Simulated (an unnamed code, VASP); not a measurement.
## ThTe: VASP beside the unnamed code

Wanted: the spread between two codes on one cell, functional and k mesh. The cell is taken from a series of runs on this material, whose earlier steps may have relaxed, scaled, displaced or heated it; both programs get it as it stands.

Calculated with the unnamed code; plane waves, with VASP 6.6.1 beside it; PBE.

**1. The starting structure**

It takes space group Pm-3m (No. 221, cubic). Conventional cell: a = 3.824 Å, b = 3.824 Å, c = 3.824 Å, α = 90.00°, β = 90.00°, γ = 90.00°. Nearest to Th lie 8 Te at 3.31 Å. Nearest to Te lie 8 Th at 3.31 Å. Farther neighbours and most contacts between anions are not listed.

Coordinates:

```cif
data_structure
_symmetry_space_group_name_H-M 'P 1'
_symmetry_Int_Tables_number 1
_cell_length_a 3.8240
_cell_length_b 3.8240
_cell_length_c 3.8240
_cell_angle_alpha 90.000
_cell_angle_beta 90.000
_cell_angle_gamma 90.000
_cell_volume 55.92
loop_
_atom_site_label
_atom_site_type_symbol
_atom_site_fract_x
_atom_site_fract_y
_atom_site_fract_z
_atom_site_occupancy
Th1 Th 0.00000 0.00000 0.00000 1
Te2 Te 0.50000 0.50000 0.50000 1
```

**2. The unnamed code: relaxation of cell and atoms, PBE**

The unnamed code runs on its default PAW (the set named soft_2) files.

The relaxed volume is the usual yardstick between codes: in a stiff, nearly cubic crystal its relative difference is about their pressure difference at one cell divided by the bulk modulus.

input.yaml reads:

```yaml
crystal:
  lattice:
    - [3.824, 0.0, 0.0]
    - [0.0, 3.824, 0.0]
    - [0.0, 0.0, 3.824]
  atoms:
    - { symbol: Th, position: [0.0, 0.0, 0.0] }
    - { symbol: Te, position: [0.5, 0.5, 0.5] }
kpoints:
  mp_grid: { grid: [9, 9, 9] }
scf:
  occupations: { method: fermi_dirac, width: 0.05 }
hamiltonian:
  xc: pbe
  pseudopotentials: { kind: paw }
relax:
  f_tol: 0.01
  max_steps: 60
  cell: { stress_tol: 0.02 }
output:
  forces: true
  stress: true
```

On the command line:

```bash
dft run input.yaml --threads 2 --pin off --max-ram 4096MiB --backend cpu --events-out ev --progress --plain --runs-dir out
```

Numbers of over 12 decimals in the logs are rounded to 6 here.

Output:

```text
Engine: dft, aarch64-unknown-linux-gnu
Pseudopotentials: kind: paw
Pseudopotential: Th, paw, valence charge 12, recommended cutoff 420 eV (normal), Th.paw
Pseudopotential: Te, paw, valence charge 16, recommended cutoff 420 eV (normal), Te.paw
Functional definition: PBE
  parameter kappa = 0.804
  parameter beta = 0.066725
  exchange = pbe_x(kappa = kappa, mu = beta*pi^2/3)
  correlation = pbe_c(beta = beta)
Crystal: 2 atoms, lattice volume = 55.918 Å³
Basis set: ecut = 420 eV, 1045 PW (Γ), exchange–correlation on 54×54×54 points (8 copies of the dense FFT grid, shifted against one another)
Bands: 18, of which v1, the nominal top of the filled ones, is band 14 counted from 1 (13 counted from 0)
Symmetry: 48 space group operations
Space group: Pm-3m (ITA 221), of the structure as read, at distance tolerance 3.8e-5 Å
k-points: 35 of 729
Non-local potential: Th, projectors of the file, l = 0: 3, l = 1: 2, l = 2: 2, l = 3: 3
Non-local potential: Te, projectors of the file, l = 0: 2, l = 1: 2, l = 2: 2, l = 3: 2
PAW form: soft (Blöchl's): semilocal exchange-correlation on the pseudo side does not see the compensation charge
PAW one-centre angular grid: Th, 590 points (default); XC on 64 Gauss nodes
PAW one-centre angular grid: Te, 590 points (default); XC on 64 Gauss nodes
Initial density: superposition of atomic densities (neutral atoms: chi_scale 0, normalization atom), corrected by the library's trained network
Initial wavefunctions: pseudopotential atomic-orbital guess
Functional: x = pbe(κ = 0.804, μ = 0.219515), c = pbe(β = 0.066725)
SCF iter   1: F=—  HF=-20215.805505 eV  |F-HF|=—  |Δ(HF+E_count)|=         —  Δρ=5.27e-3  dr2=1.33e-2  ethr=1.77e-3  ⟨swp⟩=5.6  Hψ=2910  notcnv=0
preconditioner: auto → Kerker (q_TF=auto, 2.431 Å⁻¹)  [metal: Δε(μ)=0.031 eV  Ē_g=11.023 eV  σ=0.050 eV  W_gap=0.15  n_scr=18 (ndim 8)  ℏωp=19.9 eV  f_vac=0.000  D(μ)=1.61/eV (n_scr^D=6)]
SCF iter   2: F=—  HF=-20215.803486 eV  |F-HF|=—  |Δ(HF+E_count)|=   2.02e-3  Δρ=3.21e-3  dr2=5.25e-3  ethr=4.75e-5  ⟨swp⟩=2.2  Hψ=1298  notcnv=0  defer=1
SCF iter   3: F=—  HF=-20215.802763 eV  |F-HF|=—  |Δ(HF+E_count)|=   7.23e-4  Δρ=4.83e-4  dr2=1.36e-4  ethr=1.87e-5  ⟨swp⟩=2.3  Hψ=1116  notcnv=0  defer=1
SCF iter   4: F=—  HF=-20215.802745 eV  |F-HF|=—  |Δ(HF+E_count)|=   1.72e-5  Δρ=1.87e-4  dr2=2.32e-5  ethr=4.86e-7  ⟨swp⟩=2.0  Hψ=966  notcnv=0  defer=1
SCF iter   5: F=—  HF=-20215.802767 eV  |F-HF|=—  |Δ(HF+E_count)|=   2.10e-5  Δρ=5.13e-5  dr2=7.36e-7  ethr=8.28e-8  ⟨swp⟩=2.0  Hψ=809  notcnv=0  defer=1
SCF iter   6: F=-20215.802767 eV  HF=-20215.802767 eV  |F-HF|=7.57e-8  |Δ(HF+E_count)|=   2.87e-7  Δρ=1.25e-5  dr2=8.35e-8  ethr=3.57e-10  ⟨swp⟩=6.0  Hψ=2866  notcnv=0
SCF 1 converged in 6 iterations: F = -20215.802767 eV  dr2 = 8.35e-8
  greatest PAW one-centre occupation: 0.998 electrons in one spin orbital (limit 2), on the Te atom at site 1 (counted from 0), in its partial waves of l = 2
relax step   1: F+E_penalty+E_count = -20215.80276674 eV  Δ(F+E_penalty+E_count) = +0.000e0 eV  max|allowed force component| = 1.033e-28 eV/Å  Δτ_max = 0.0000 Å  P = +2.050 GPa  Ω = 55.918 Å³  (6 SCF iters, dr2 threshold 1.00e-7 eV, accepted)
[...]
relax step   2: F+E_penalty+E_count = -20215.80121353 eV  Δ(F+E_penalty+E_count) = +1.553e-3 eV  max|allowed force component| = 4.421e-30 eV/Å  Δτ_max = 0.0000 Å  P = -2.010 GPa  Ω = 58.679 Å³  energy of the carried Pulay correction = -3.835e-4 eV  (6 SCF iters, dr2 threshold 2.00e-7 eV, rejected (line search))
[...]
relax step   3: F+E_penalty+E_count = -20215.81073510 eV  Δ(F+E_penalty+E_count) = -7.968e-3 eV  max|allowed force component| = 2.703e-30 eV/Å  Δτ_max = 0.0000 Å  P = -0.083 GPa  Ω = 57.279 Å³  energy of the carried Pulay correction = -1.913e-4 eV  (8 SCF iters, accepted)
[...]
relax step   4: F+E_penalty+E_count = -20215.81075702 eV  Δ(F+E_penalty+E_count) = -2.192e-5 eV  max|allowed force component| = 3.977e-30 eV/Å  Δτ_max = 0.0000 Å  P = -0.003 GPa  Ω = 57.225 Å³  energy of the carried Pulay correction = -1.839e-4 eV  (4 SCF iters, dr2 threshold 1.70e-8 eV, accepted)
[...]
relax step   5: F+E_penalty+E_count = -20215.81093038 eV  Δ(F+E_penalty+E_count) = -1.734e-4 eV  max|allowed force component| = 8.480e-30 eV/Å  Δτ_max = 0.0000 Å  P = -0.004 GPa  Ω = 57.225 Å³  stress off target by 3.93e-3 GPa  SCF on the basis re-selected at this cell (its energy is not comparable with the rows above)  (5 SCF iters)
basis re-selected at this cell: Δ(F+E_penalty+E_count) = -1.734e-4 eV, ΔP = -0.001 GPa vs the last step (what re-selecting the basis moved, of the pressure what is left beyond the Pulay correction that the steps carried, after the strain that the cell walked since its last selection, with what the two solves' SCF thresholds leave and, on support functions, any second-order correction that the steps lacked; it is no m [...]
SCF converged after 5 iterations
Free energy (F): -20215.810930 eV
Harris-Foulkes:  -20215.810930 eV  (|F-HF|=7.28e-12)
Internal energy: -20215.798957 eV  (E = F + TS)
E sigma→0 (E₀):  -20215.804944 eV
Entropy (-TS):   -0.011973 eV (-5.987 meV/atom)
Fermi energy:    15.330975 eV
--- Per-component energies (eV) ---
  E_band       = -183.718745
  E_kinetic    = 407.019842
  E_local      = -1370.720656  (includes V_loc(G=0)·N_el)
  E_nonlocal   = -151.927740
  E_hartree    = 821.351615
  E_xc         = -514.009732
  E_vxc        = -283.131762  (∫ρ·V_xc dr)
  E_paw        = -16711.728090  (= ΣΔE_a)
  E_vpaw       = -427.661472  (= ΣTr[D̂ρ^β])
  E_aug_tail   = -0.000183  (compensation charges beyond the density's cutoff)
  E_ewald      = -2695.784013
  E_smearing   = -0.011973  (= −TS)
  E_closure    = -0.000000  (closes the sum)
  Σ components = -20215.810930   (vs F -20215.810930, Δ=0.00e0)
--- Forces (eV/Å), atoms counted from 1 ---
  atom   1  Th     0.00000000    -0.00000000    -0.00000000
  atom   2  Te     0.00000000     0.00000000     0.00000000
  max |Σ_I F_I| component: 1.67e-29 eV/Å
--- Stress (GPa, compression-positive) ---
       -0.003934      -0.000000       0.000000
       -0.000000      -0.003934      -0.000000
        0.000000      -0.000000      -0.003934
  P = ⅓ Tr σ = -0.0039 GPa (-0.039 kbar)
--- Relaxed structure (4 steps of the walk, 3 accepted, 1 SCFs on fresh bases) ---
  F+E_penalty+E_count = -20215.81093038 eV   max|allowed force component| = 8.480e-30 eV/Å   (the final SCF, on the basis selected at the relaxed cell)
  cell:  # Å, volume = 57.2249 Å³
    - [3.853556, 0, 0]
    - [0, 3.853556, 0]
    - [0, 0, 3.853556]
  atoms:
    - { symbol: Th, position: [0, 0, 0] }
    - { symbol: Te, position: [0.500000, 0.500000, 0.500000] }
```

Elapsed: 9.9 s, on 2 threads of Arm Neoverse N1, shared host; peak memory 0.37 GiB.

In the SCF lines HF is the Harris–Foulkes energy and dr2 the Hartree energy of the density residual, in eV; the loop may stop once dr2 is under the threshold and the program's other checks hold. Hψ counts applications of the Hamiltonian.

**3. VASP: relaxation of cell and atoms, PBE**

The same cell, functional, mesh and smearing now go to VASP, with its own data sets.

Lines of VASP's logs that name or quote its potential files are left out.

INCAR reads:

```
SYSTEM = ThTe
  ALGO = Normal
  EDIFF = 1E-7
  EDIFFG = -0.01
  ENCUT = 600
  GGA = PE
  IBRION = 2
  ISIF = 3
  ISMEAR = -1
  LASPH = .True.
  LCHARG = .False.
  LREAL = .False.
  LWAVE = .False.
  NELM = 80
  NSW = 80
  PREC = Accurate
  SIGMA = 0.05
```

POSCAR reads:

```
ThTe
1.0
    3.8240000000      0.0000000000      0.0000000000
    0.0000000000      3.8240000000      0.0000000000
    0.0000000000      0.0000000000      3.8240000000
Th Te
1 1
Direct
    0.0000000000      0.0000000000      0.0000000000
    0.5000000000      0.5000000000      0.5000000000
```

KPOINTS reads:

```
k-points
0
Gamma
  9 9 9
  0 0 0
```

Potentials, in the order of the species: Th and Te (PBE family, release 64).

On the command line:

```bash
mpirun -np 1 vasp_std > vasp.out
```

Output:

```text
[banner, memory and clock lines left out]
POSCAR found type information on POSCAR ThTe
 POSCAR found :  2 types and       2 ions
 LDA part: xc-table for (Slater+PW92), standard interpolation
 POSCAR, INCAR and KPOINTS ok, starting setup
 FFT: planning ... GRIDC
 FFT: planning ... GRID_SOFT
 FFT: planning ... GRID
 WAVECAR not read
 entering main loop
N       E                     dE             d eps       ncg     rms          rms(c)
DAV:   1     0.163718799060E+03    0.16372E+03   -0.85773E+03   910   0.144E+03
DAV:   2     0.516949136820E+01   -0.15855E+03   -0.15549E+03  1166   0.280E+02
DAV:   3    -0.127117694994E+02   -0.17881E+02   -0.17464E+02  1258   0.927E+01
DAV:   4    -0.135575374795E+02   -0.84577E+00   -0.83870E+00  1623   0.222E+01
DAV:   5    -0.135720532748E+02   -0.14516E-01   -0.14513E-01  1249   0.244E+00    0.245E+01
DAV:   6    -0.128852630326E+02    0.68679E+00   -0.16359E+00  1304   0.837E+00    0.176E+01
DAV:   7    -0.128221701726E+02    0.63093E-01   -0.16922E+00  1491   0.874E+00    0.455E+00
DAV:   8    -0.127914209927E+02    0.30749E-01   -0.68683E-01  1461   0.554E+00    0.533E-01
DAV:   9    -0.127799599980E+02    0.11461E-01   -0.13778E-01  1403   0.236E+00    0.407E-01
DAV:  10    -0.127786873744E+02    0.12726E-02   -0.77162E-03  1454   0.685E-01    0.262E-01
DAV:  11    -0.127786981393E+02   -0.10765E-04   -0.22124E-04  1446   0.114E-01    0.723E-02
DAV:  12    -0.127786743587E+02    0.23781E-04   -0.21785E-04  1463   0.907E-02    0.489E-02
DAV:  13    -0.127786752161E+02   -0.85735E-06   -0.14718E-05  1419   0.305E-02    0.108E-02
DAV:  14    -0.127786750989E+02    0.11718E-06   -0.95127E-07  1322   0.802E-03    0.684E-03
DAV:  15    -0.127786750901E+02    0.88119E-08   -0.68186E-08   960   0.233E-03
   1 F= -.12778675E+02 E0= -.12772589E+02  d E =-.127787E+02
       N       E                     dE             d eps       ncg     rms          rms(c)
DAV:   1    -0.130423410732E+02   -0.26367E+00   -0.61414E+00  1160   0.169E+01    0.286E+00
DAV:   2    -0.128128307599E+02    0.22951E+00   -0.12788E+00  1429   0.832E+00    0.197E+00
DAV:   3    -0.127731023073E+02    0.39728E-01   -0.14797E-01  1555   0.224E+00    0.140E+00
DAV:   4    -0.127728024068E+02    0.29990E-03   -0.24948E-02  1554   0.638E-01    0.553E-01
DAV:   5    -0.127743225660E+02   -0.15202E-02   -0.51732E-03  1748   0.368E-01    0.124E-01
DAV:   6    -0.127743682634E+02   -0.45697E-04   -0.19916E-04  1196   0.860E-02    0.993E-02
DAV:   7    -0.127744544439E+02   -0.86180E-04   -0.20576E-04  1204   0.117E-01    0.672E-02
DAV:   8    -0.127744527865E+02    0.16574E-05   -0.12529E-05  1338   0.274E-02    0.473E-02
DAV:   9    -0.127744536347E+02   -0.84817E-06   -0.22278E-06  1473   0.986E-03    0.183E-02
DAV:  10    -0.127744534903E+02    0.14444E-06   -0.20535E-07   898   0.447E-03    0.692E-03
DAV:  11    -0.127744535620E+02   -0.71677E-07   -0.20245E-07   969   0.380E-03
   2 F= -.12774454E+02 E0= -.12768353E+02  d E =0.422153E-02
       N       E                     dE             d eps       ncg     rms          rms(c)
DAV:   1    -0.128633959671E+02   -0.88942E-01   -0.18667E+00  1165   0.968E+00    0.147E+00
DAV:   2    -0.128045074954E+02    0.58888E-01   -0.21257E-01  1342   0.373E+00    0.933E-01
DAV:   3    -0.127864617326E+02    0.18046E-01   -0.77256E-02  1659   0.174E+00    0.857E-01
DAV:   4    -0.127869996278E+02   -0.53790E-03   -0.57887E-03  1309   0.473E-01    0.406E-01
DAV:   5    -0.127871937036E+02   -0.19408E-03   -0.37930E-03  1629   0.303E-01    0.104E-01
DAV:   6    -0.127872266820E+02   -0.32978E-04   -0.20061E-04  1160   0.962E-02    0.617E-02
DAV:   7    -0.127872480561E+02   -0.21374E-04   -0.35201E-05  1400   0.482E-02    0.150E-02
DAV:   8    -0.127872463600E+02    0.16961E-05   -0.14210E-05  1373   0.261E-02    0.986E-03
DAV:   9    -0.127872463175E+02    0.42450E-07   -0.75988E-07  1321   0.698E-03
   3 F= -.12787246E+02 E0= -.12781159E+02  d E =-.857123E-02
[... lines that VASP prints between these steps are left out, but for these:]
 reached required accuracy - stopping structural energy minimisation
```

Hardware: 1 MPI rank of an x86-64 processor (model not recorded), shared host.

Parts of OUTCAR (step 3):

```text
 ion  position               nearest neighbor table
   1  0.000  0.000  0.000-   2 3.31   2 3.31   2 3.31   2 3.31   2 3.31   2 3.31   2 3.31   2 3.31

   2  0.500  0.500  0.500-   1 3.31   1 3.31   1 3.31   1 3.31   1 3.31   1 3.31   1 3.31   1 3.31

----------------------------------------------------------------------------------------

  volume of cell :      55.9183

  direct lattice vectors                    reciprocal lattice vectors
     3.824000000  0.000000000  0.000000000     0.261506276  0.000000000  0.000000000
     0.000000000  3.824000000  0.000000000     0.000000000  0.261506276  0.000000000
     0.000000000  0.000000000  3.824000000     0.000000000  0.000000000  0.261506276

 Following reciprocal coordinates:
            Coordinates               Weight
  0.000000  0.000000  0.000000      1.000000
  0.111111  0.000000  0.000000      6.000000
  0.222222  0.000000  0.000000      6.000000
  0.333333  0.000000  0.000000      6.000000
  0.444444  0.000000  0.000000      6.000000
  0.111111  0.111111  0.000000     12.000000
  0.222222  0.111111  0.000000     24.000000
  0.333333  0.111111  0.000000     24.000000
  0.444444  0.111111  0.000000     24.000000
  0.222222  0.222222  0.000000     12.000000
  0.333333  0.222222  0.000000     24.000000
  0.444444  0.222222  0.000000     24.000000
  0.333333  0.333333  0.000000     12.000000
  0.444444  0.333333  0.000000     24.000000
  0.444444  0.444444  0.000000     12.000000
  0.111111  0.111111  0.111111      8.000000
  0.222222  0.111111  0.111111     24.000000
  0.333333  0.111111  0.111111     24.000000
  0.444444  0.111111  0.111111     24.000000
  0.222222  0.222222  0.111111     24.000000
  0.333333  0.222222  0.111111     48.000000
  0.444444  0.222222  0.111111     48.000000
  0.333333  0.333333  0.111111     24.000000
  0.444444  0.333333  0.111111     48.000000
 [... further k-points ...]
   k-points           NKPTS =     35   k-points in BZ     NKDIM =     35   number of bands    NBANDS=     13
[...]
2      -9.0713      2.00000
      3      -8.9467      2.00000
      4      -8.5916      2.00000
      5      -2.9071      2.00000
      6       4.5052      2.00000
      7       5.7800      2.00000
      8       6.7998      2.00000
      9       8.3181      2.00000
     10       9.3686      0.06980
     11       9.8159      0.00001
     12      10.3921      0.00000
     13      10.6931      0.00000

 k-point    11 :       0.3333    0.2222    0.0000
  band No.  band energies     occupation
      1     -30.9761      2.00000
      2      -9.2952      2.00000
      3      -8.9367      2.00000
      4      -8.5625      2.00000
      5      -2.6528      2.00000
      6       3.9631      2.00000
      7       5.6723      2.00000
      8       6.7379      2.00000
      9       8.5199      2.00000
     10       9.7695      0.00002
     11       9.9383      0.00000
     12      10.3617      0.00000
     13      10.6610      0.00000

 k-point    12 :       0.4444    0.2222    0.0000
  band No.  band energies     occupation
      1     -30.9692      2.00000
      2      -9.4579      2.00000
      3      -8.9009      2.00000
      4      -8.5433      2.00000
      5      -2.4910      2.00000
      6       3.5926      2.00000
      7       5.6400      2.00000
      8       6.6802      2.00000
      9       8.5079      2.00000
     10       9.9920      0.00000
     11      10.2972      0.00000
     12      10.4333      0.00000
     13      10.5262      0.00000

 k-point    13 :       0.3333    0.3333    0.0000
  band No.  band energies     occupation
      1     -30.9657      2.00000
      2      -9.2485      2.00000
      3      -9.1617      2.00000
      4      -8.5368      2.00000
      5      -2.6309      2.00000
      6       4.2076      2.00000
      7       5.3764      2.00000
      8       6.9037      2.00000
      9       8.4843      2.00000
     10       9.8475      0.00001
     11      10.1353      0.00000
     12      10.2169      0.00000
     13      10.6215      0.00000

 [... further k-points ...]

------------------------ aborting loop because EDIFF is reached ----------------------------------------

  FORCE on cell =-STRESS in cart. coord.  units (eV):
  Direction    XX          YY          ZZ          XY          YZ          ZX
  --------------------------------------------------------------------------------------
  augment   -57.16348   -57.16348   -57.16348    -0.00000    -0.00000     0.00000
  -------------------------------------------------------------------------------------
  Total       -0.0041967     -0.0041967     -0.0041967     -0.0000000      0.0000000     -0.0000000
  in kB       -0.1174302     -0.1174302     -0.1174302     -0.0000000      0.0000000     -0.0000000
  external PRESSURE =      -0.1174302 kB  Pullay stress =       0.0000000 kB

 VOLUME and BASIS-vectors are now :
 -----------------------------------------------------------------------------
  energy-cutoff  :      600.00
  volume of cell :       57.26
      direct lattice vectors                 reciprocal lattice vectors
     3.854307529 -0.000000000 -0.000000000     0.259449977  0.000000000  0.000000000
    -0.000000000  3.854307529 -0.000000000     0.000000000  0.259449977  0.000000000
    -0.000000000 -0.000000000  3.854307529     0.000000000  0.000000000  0.259449977

 POSITION                                       TOTAL-FORCE (eV/Angst)
 -----------------------------------------------------------------------------------
      0.00000      0.00000      0.00000         0.000000      0.000000      0.000000
      1.92715      1.92715      1.92715        -0.000000     -0.000000      0.000000
 -----------------------------------------------------------------------------------
    total drift:                                0.000000      0.000000     -0.000000

  FREE ENERGIE OF THE ION-ELECTRON SYSTEM (eV)
  ---------------------------------------------------
  free  energy   TOTEN  =       -12.7872463175 eV

  energy  without entropy=      -12.7750723796  energy(sigma->0) =      -12.78115935

 reached required accuracy - stopping structural energy minimisation

[... 11 further parts left out ...]
```

**4. Comparison**

Known differences besides the potentials themselves: the data sets hold 28 valence electrons in the unnamed code (on its default PAW (the set named soft_2) files) and 18 in VASP; the cutoff is 420 eV in the unnamed code and 600 eV in VASP; the unnamed code adds a Pulay correction to the stress that steers its cell, VASP none. Total energies have different zeros and are not compared.

Both answers:

```
                                         quantity  unnamed  VASP  difference
                                      volume (Å³)   57.22  57.26     -0.06 %
edge a after relaxation, in the typed setting (Å)   3.854  3.854     -0.02 %
```

**5. Summary of results**

```yaml
difference_in_volume_relaxation_of_cell_and_atoms_pbe: -0.059 %
```

What this shows: The difference in volume is -0.059 % (relaxation of cell and atoms, PBE), within the 1.2 % picked in this series as the mark of a large difference, as far as the stopping tolerances let one tell. The data sets hold unlike numbers of valence electrons (28 in the unnamed code and 18 in VASP), so part of the differences may come from the potentials. Such differences can come from data sets, numerical settings and the points named under the comparisons, not from the functional's error against experiment.

[Lines on the potential files, build, host, timing and source positions are cut from VASP's logs without a mark.]

[Logs are printed without paths, hosts, clocks, repeated set-up lines and the standing remarks that a program may print on its own settings, such as how far it seeks lower states.]

[Hosts, paths, dates, database ids (printed as entryN), source tags and the programs' standing remarks are cut or masked in the printed files.]

[VASP runs that did not converge can be left out without a line of their own.]
